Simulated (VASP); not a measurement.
# Re3Pt (P-6m2) in VASP: a series of runs, part 2 of 2

VASP 6.6.1. The steps go on from the part before.

### 4 Relaxation of cell and atoms, r2SCAN

This run uses another cell than the first one, of 15.15 Å³/atom.

Contents of POSCAR:

```
Re3Pt
1.0
    2.7881282797      0.0000000000      0.0000000000
   -1.3940641399      2.4145899193      0.0000000000
    0.0000000000      0.0000000000      9.0038920000
Re Pt
3 1
Direct
    0.0000000000      0.0000000000      0.5000000000
    0.6666666700      0.3333333300      0.2540980000
    0.6666666700      0.3333333300      0.7459020000
    0.0000000000      0.0000000000      0.0000000000
```

Contents of INCAR.step1:

```
ALGO = Normal
EDIFF = 1E-4
ENCUT = 600
GGA = PE
ISMEAR = 0
LASPH = T
LCHARG = F
LREAL = F
LWAVE = T
NELM = 80
PREC = Accurate
SIGMA = 0.1
```

Contents of INCAR.step2:

```
ALGO = Normal
EDIFF = 1E-6
EDIFFG = -0.04
ENCUT = 600
IBRION = 2
ISIF = 3
ISMEAR = 0
ISTART = 1
LASPH = T
LCHARG = F
LMIXTAU = T
LREAL = F
LWAVE = F
METAGGA = R2SCAN
NELM = 80
NSW = 90
PREC = Accurate
SIGMA = 0.1
```

Contents of KPOINTS:

```
k-points
0
Gamma
  6 6 2
```

Potentials or basis: VASP PAW PBE potentials, release 64 (Re, Pt).

Run with:

```console
$ cat potpaw_PBE.64/Re/POTCAR potpaw_PBE.64/Pt/POTCAR > POTCAR
$ cp INCAR.step1 INCAR
$ mpirun -np 1 vasp_std > vasp.out
$ cp INCAR.step2 INCAR
$ mpirun -np 1 vasp_std > vasp.out
```

OUTCAR:

```text
EDIFF = 1E-6
   EDIFFG = -0.04
   ENCUT = 600
   IBRION = 2
   ISIF = 3
   ISMEAR = 0
   ISTART = 1
   LASPH = T
   LREAL = F
   METAGGA = R2SCAN
   NELM = 80
   NSW = 90
   PREC = Accurate

 ion  position               nearest neighbor table
   1  0.000  0.000  0.500-   2 2.74   3 2.74   2 2.74   3 2.74   2 2.74   3 2.74
   2  0.667  0.333  0.254-   1 2.74   1 2.74   1 2.74   4 2.80   4 2.80   4 2.80
   3  0.667  0.333  0.746-   1 2.74   1 2.74   1 2.74   4 2.80   4 2.80   4 2.80
   4  0.000  0.000  0.000-   2 2.80   3 2.80   2 2.80   3 2.80   2 2.80   3 2.80

  LATTYP: Found a hexagonal cell.
 ALAT       =     2.7881282797
 C/A-ratio  =     3.2293679116

  Lattice vectors:

 A1 = (   2.7881282797,   0.0000000000,   0.0000000000)
 A2 = (  -1.3940641399,   2.4145899193,   0.0000000000)
 A3 = (   0.0000000000,   0.0000000000,   9.0038920000)

Analysis of symmetry for initial positions (statically):
=====================================================================
 Subroutine PRICEL returns:
 Original cell was already a primitive cell.

 Routine SETGRP: Setting up the symmetry group for a
 hexagonal supercell.

 Subroutine GETGRP returns: Found 12 space group operations
 (whereof 12 operations were pure point group operations)
 out of a pool of 24 trial point group operations.

The static configuration has the point symmetry D_3h.

Analysis of symmetry for dynamics (positions and initial velocities):
=====================================================================
 Subroutine PRICEL returns:
 Original cell was already a primitive cell.

 Routine SETGRP: Setting up the symmetry group for a
 hexagonal supercell.

 Subroutine GETGRP returns: Found 12 space group operations
 (whereof 12 operations were pure point group operations)
 out of a pool of 24 trial point group operations.

The dynamic configuration has the point symmetry D_3h.

 Subroutine INISYM returns: Found 12 space group operations
 (whereof 12 operations are pure point group operations),
 and found     1 'primitive' translations

----------------------------------------------------------------------------------------

                                     Primitive cell

  volume of cell :      60.6159

  direct lattice vectors                    reciprocal lattice vectors
     2.788128280  0.000000000  0.000000000     0.358663555  0.207074500  0.000000000
    -1.394064140  2.414589919  0.000000000     0.000000000  0.414149000  0.000000000
     0.000000000  0.000000000  9.003892000     0.000000000  0.000000000  0.111063082

  length of vectors
     2.788128280  2.788128280  9.003892000     0.414149000  0.414149000  0.111063082

  position of ions in fractional coordinates (direct lattice)
     0.000000000  0.000000000  0.500000000
     0.666666670  0.333333330  0.254098000
     0.666666670  0.333333330  0.745902000
     0.000000000  0.000000000  0.000000000

  ion indices of the primitive-cell ions
   primitive index   ion index
                 1           1
                 2           2
                 3           3
                 4           4

----------------------------------------------------------------------------------------

 KPOINTS: k-points

Automatic generation of k-mesh.
 Grid dimensions read from file:
 generate k-points for:    6    6    2

 Generating k-lattice:
[... 30 lines left out ...]
  0.166667  0.166667  0.500000      6.000000
  0.333333  0.166667  0.500000     12.000000
  0.333333  0.333333  0.500000      2.000000
   k-points           NKPTS =     14   k-points in BZ     NKDIM =     14   number of bands    NBANDS=     19
   number of dos      NEDOS =    301   number of ions     NIONS =      4
   total plane-waves  NPLWV =  41472
   dimension x,y,z NGX =    24 NGY =   24 NGZ =   72
   dimension x,y,z NGXF=    48 NGYF=   48 NGZF=  144
   ions per type =               3   1
   NGX,Y,Z   is equivalent  to a cutoff of  14.31, 14.31, 13.29 a.u.
   NGXF,Y,Z  is equivalent  to a cutoff of  28.62, 28.62, 26.59 a.u.
 SYSTEM =  unknown system
   PREC   = accura    normal or accurate (medium, high low for compatibility)
   ISTART =      1    job   : 0-new  1-cont  2-samecut
   ICHARG =      0    charge: 1-file 2-atom 10-const
   ISPIN  =      1    spin polarized calculation?
   LNONCOLLINEAR =      F non collinear calculations
   LSORBIT =      F    spin-orbit coupling
   LASPH  =      T    aspherical Exc in radial PAW
   ENCUT  =  600.0 eV  44.10 Ry    6.64 a.u.   5.57  5.57 17.98*2*pi/ulx,y,z
   NELM   =     80;   NELMIN=  2; NELMDL=  0     # of ELM steps
   EDIFF  = 0.1E-05   stopping-criterion for ELM
   LREAL  =      F    real-space projection
   EDIFFG = -.4E-01   stopping-criterion for IOM
   NSW    =     90    number of steps for IOM
   IBRION =      2    ionic relax: 0-MD 1-quasi-New 2-CG
   NFREE  =      1    steps in history (QN), initial steepest desc. (CG)
   ISIF   =      3    stress and relaxation
   ISYM   =      2    0-nonsym 1-usesym 2-fastsym
   POTIM  = 0.5000    time-step for ionic-motion
   TEBEG  =    0.0;   TEEND  =   0.0 temperature during run
   PSTRESS=    0.0 pullay stress
   NELECT =      31.0000    total number of electrons
   NUPDOWN=      -1.0000    fix difference up-down
   EMIN   =  10.00;   EMAX   =-10.00  energy-range for DOS
   EFERMI =   0.00;   METHOD = LEGACY
   ISMEAR =     0;   SIGMA  =   0.10  broadening in eV -4-tet -1-fermi 0-gaus
   EFERMI_NEDOS =   21; number of points for ismear=-14 and -15
   IALGO  =     38    algorithm
   IMIX   =      4    mixing-type and parameters
     AMIX     =   0.40;   BMIX     =  1.00
     AMIX_MAG =   1.60;   BMIX_MAG =  1.00
  volume/ion in A,a.u.               =      15.15       102.26
  Fermi-wavevector in a.u.,A,eV,Ry     =   1.309182  2.473995 23.319797  1.713957
  Thomas-Fermi vector in A             =   2.439798
   LORBIT       =      0    0 simple, 1 ext, 2 COOP (PROOUT), +10 PAW based schemes
   METAGGA = R2SCAN    functional components
   LHFCALC =     F    Hartree Fock is set to
   AEXX    =    0.0000 exact exchange contribution
   IVDW    =     0    specifies the selected vdW correction
   LEPSILON=     F    determine dielectric tensor
   LRPA    =     F    only Hartree local field effects (RPA)
 conjugate gradient relaxation of ions
 non-spin polarized calculation
 Gauss-broadening in eV      SIGMA  =   0.10
  energy-cutoff  :      600.00
  volume of cell :       60.62
 maximum number of plane-waves:      2076
 NGX is ok and might be reduce to    24
   NGX = 11   NGY = 11   NGZ = 35

--------------------------------------- Ionic step        1  -------------------------------------------

 number of electron      30.9999999 magnetization

 Free energy of the ion-electron system (eV)
  ---------------------------------------------------
  ext. energy  EPLUGINS =         0.00000000
  ---------------------------------------------------
  free energy    TOTEN  =      -209.08623236 eV

  energy without entropy =     -209.06881379  energy(sigma->0) =     -209.07752307

------------------------ aborting loop because EDIFF is reached ----------------------------------------

  FORCE on cell =-STRESS in cart. coord.  units (eV):
  Direction    XX          YY          ZZ          XY          YZ          ZX
  --------------------------------------------------------------------------------------
  -------------------------------------------------------------------------------------
  Total       -4.0741940     -4.0741940     -2.7600288      0.0000000     -0.0000000      0.0000000
  in kB     -107.6876429   -107.6876430    -72.9520989      0.0000000     -0.0000000      0.0000000
  external PRESSURE =     -96.1091283 kB  Pullay stress =       0.0000000 kB
[... 25 lines left out ...]
--------------------------------------- Ionic step        2  -------------------------------------------

 number of electron      31.0000000 magnetization

 E-fermi :  10.6038     XC(G=0): -15.6341

 val. band max:       10.6014974828   @ k =   0.5000   0.0000   0.0000
 cond. band min:      10.6782783073   @ k =   0.1667   0.1667   0.0000
 fundamental gap:      0.0767808245
 Fermi energy:        10.6037587278

 k-point     1 :       0.0000    0.0000    0.0000
  band No.  band energies     occupation
      1      -1.2830      2.00000
      2       0.9472      2.00000
      3       1.6945      2.00000
      4       2.2419      2.00000
      5       5.4156      2.00000
      6       5.4156      2.00000
[... 486 lines left out ...]
--------------------------------------- Ionic step        7  -------------------------------------------

 number of electron      31.0000001 magnetization

 Free energy of the ion-electron system (eV)
  ---------------------------------------------------
  ext. energy  EPLUGINS =         0.00000000
  ---------------------------------------------------
  free energy    TOTEN  =      -209.14076877 eV

  energy without entropy =     -209.12763160  energy(sigma->0) =     -209.13420019

 E-fermi :   8.9886     XC(G=0): -14.9406

 val. band max:        8.9246122708   @ k =   0.5000   0.0000   0.0000
 cond. band min:       9.0381470787   @ k =   0.3333   0.3333   0.0000
 fundamental gap:      0.1135348078
 Fermi energy:         8.9886390429

 k-point     1 :       0.0000    0.0000    0.0000
  band No.  band energies     occupation
      1      -1.9069      2.00000
      2       0.2449      2.00000
      3       0.7434      2.00000
      4       1.4995      2.00000
      5       4.4939      2.00000
      6       4.4939      2.00000
[... 328 lines left out ...]
  FREE ENERGIE OF THE ION-ELECTRON SYSTEM (eV)
  ---------------------------------------------------
  free  energy   TOTEN  =      -209.1407687706 eV

  energy  without entropy=     -209.1276316047  energy(sigma->0) =     -209.13420019

 reached required accuracy - stopping structural energy minimisation
```

It took 7.3 min on 1 thread of Intel Xeon 8481C, shared host; peak memory 0.23 GiB.

What came out:

```
Free energy                           : -209.1408 eV
Relaxed volume                        : 14.74 Å³/atom
Relaxed cell                          : a = 2.755 Å, b = 2.755 Å, c = 8.968 Å, α = 90.00°, β = 90.00°, γ = 120.00°
Space group after relaxing (to 0.1 Å) : P-6m2 (No. 187)
Energy gained by relaxing             : 13.6 meV/atom
Ionic steps                           : 7
Pressure after relaxing               : 0.2 GPa
Largest force after relaxing          : 0.012 eV/Å
Band gap on the k mesh                : zero (an odd number of electrons rules out a gap without spin polarisation)
```

Forces on the atoms (eV/Å):
```
Re   0.000  0.000  0.000
Re   0.000  0.000 -0.012
Re   0.000  0.000  0.012
Pt   0.000  0.000  0.000
```

The path:
```tsv
step	energy change (eV)	largest force (eV/Å)	pressure (GPa)	volume (Å³)
1	0.0000	0.0907	-9.61	60.62
2	0.8219	0.6007	51.36	52.98
3	-0.0531	0.0320	-0.33	59.03
4	-0.0532	0.0382	0.12	58.96
5	-0.0532	0.0420	0.32	58.93
6	-0.0534	0.0176	0.07	58.96
7	-0.0545	0.0119	0.17	58.94
```

Final structure:
```cif
data_structure
_symmetry_space_group_name_H-M 'P 1'
_symmetry_Int_Tables_number 1
_cell_length_a 2.7549
_cell_length_b 2.7549
_cell_length_c 8.9681
_cell_angle_alpha 90.000
_cell_angle_beta 90.000
_cell_angle_gamma 120.000
_cell_volume 58.94
loop_
_atom_site_label
_atom_site_type_symbol
_atom_site_fract_x
_atom_site_fract_y
_atom_site_fract_z
_atom_site_occupancy
Re1 Re 0.00000 0.00000 0.50000 1
Re2 Re 0.66667 0.33333 0.25409 1
Re3 Re 0.66667 0.33333 0.74591 1
Pt1 Pt 0.00000 0.00000 0.00000 1
```

Caveat: the k points lie up to 0.44 Å⁻¹ apart in the final cell, too coarse for converged energies and pressures of a metal; the PAW data sets were made with another functional, which shifts forces and pressure a little; spin-orbit coupling is left out, which moves the levels of the heavy elements.

### 5 Single point, r2SCAN

Contents of POSCAR:

```
Re3Pt
1.0
    2.7620441247      0.0000000000      0.0000000000
   -1.3810220624      2.3920003784      0.0000000000
    0.0000000000      0.0000000000      8.9289060653
Re Pt
3 1
Direct
    0.0000000000      0.0000000000      0.5000000000
    0.6666666667      0.3333333333      0.2534680998
    0.6666666667      0.3333333333      0.7465319002
    0.0000000000      0.0000000000      0.0000000000
```

Contents of INCAR.step1:

```
SYSTEM = Re3Pt
PREC = Accurate ; ENCUT = 520
ISMEAR = 0 ; SIGMA = 0.1
LREAL = .FALSE. ; LASPH = .TRUE.
NELM = 100 ; NBANDS = 24
GGA = PE ; ALGO = Normal
EDIFF = 1E-4 ; LWAVE = .TRUE.
LCHARG = .FALSE.
```

Contents of INCAR.step2:

```
SYSTEM = Re3Pt
PREC = Accurate ; ENCUT = 520
EDIFF = 1E-6 ; ISMEAR = 0
SIGMA = 0.1 ; LREAL = .FALSE.
LASPH = .TRUE. ; NELM = 100
ALGO = Normal ; ISIF = 2
LWAVE = .FALSE. ; LCHARG = .FALSE.
METAGGA = R2SCAN ; LMIXTAU = .TRUE.
NBANDS = 24 ; ISTART = 1
```

Contents of KPOINTS:

```
regular mesh
0
G
  18 18 6
  0 0 0
```

Run with:

```console
$ cat potpaw_PBE.64/Re/POTCAR potpaw_PBE.64/Pt/POTCAR > POTCAR
$ cp INCAR.step1 INCAR
$ mpirun -np 1 vasp_std > vasp.out
$ cp INCAR.step2 INCAR
$ mpirun -np 1 vasp_std > vasp.out
```

Run time: 9.2 min. Hardware: 1 thread of Intel Xeon 8481C, shared host; peak memory 0.35 GiB.

The run converged. Its results:

* Free energy: -209.0718 eV
* Pressure: 0.2 GPa
* Largest force: 0.036 eV/Å
* Band gap on the k mesh: zero (an odd number of electrons rules out a gap without spin polarisation)

Forces in eV/Å, atoms in the order of the input:
```
Re   0.000  0.000  0.000
Re   0.000  0.000  0.036
Re   0.000  0.000 -0.036
Pt   0.000  0.000  0.000
```

Levels at points of the mesh, in eV from the Fermi level:
| k point | band 13 | band 14 | band 15 | band 16 | band 17 | band 18 |
| --- | --- | --- | --- | --- | --- | --- |
| (0.00, 0.00, 0.00) | -1.90 | -1.49 | -1.49 | -1.26 | -1.26 | -0.02 |
| (0.50, 0.00, 0.00) | -0.55 | -0.03 | 0.17 | 0.42 | 2.41 | 3.52 |
| (0.00, 0.00, 0.50) | -1.82 | -1.62 | -1.62 | -1.50 | -1.02 | -1.02 |
| (0.50, 0.00, 0.50) | -0.47 | 0.25 | 0.30 | 1.11 | 2.22 | 2.80 |

Caveat: the PAW data sets were made with another functional, which shifts forces and pressure a little; spin-orbit coupling is left out, which moves the levels of the heavy elements.

### 6 Overview

| task | cell | k mesh | cutoff (eV) | gap on the mesh (eV) | pressure (GPa) | largest force (eV/Å) |
| --- | --- | --- | --- | --- | --- | --- |
| single point | a = 2.754, b = 2.754, c = 8.964 Å, angles 90.0, 90.0, 120.0°, 4 atoms, atomic positions A | 6 × 6 × 2 | 520 | none | 0.4 | 0.03 |
| single point | a = 2.788, b = 2.788, c = 9.004 Å, angles 90.0, 90.0, 120.0°, 4 atoms, atomic positions B | 6 × 6 × 2 | 520 | none | -9.7 | 0.09 |
| relaxation of cell and atoms | relaxed from a = 2.788, b = 2.788, c = 9.004 Å, angles 90.0, 90.0, 120.0°, 4 atoms, atomic positions B | 6 × 6 × 2 | 600 | none | 0.2 | 0.01 |
| single point | a = 2.762, b = 2.762, c = 8.929 Å, angles 90.0, 90.0, 120.0°, 4 atoms, atomic positions C | 18 × 18 × 6 | 520 | none | 0.2 | 0.04 |

Alike in all rows: level r2SCAN; potentials or basis VASP PAW PBE potentials, release 64 (Re, Pt); no spin polarisation; smearing gaussian 0.1 eV.

Caveats: some runs use coarse meshes; the PAW data sets were made with another functional, which shifts forces and pressure a little; spin-orbit coupling is left out, which moves the levels of the heavy elements.

Absolute energies hang on the potentials; compare differences alone.

The gap in the log of VASP goes by the Fermi energy; the results here count the filled bands.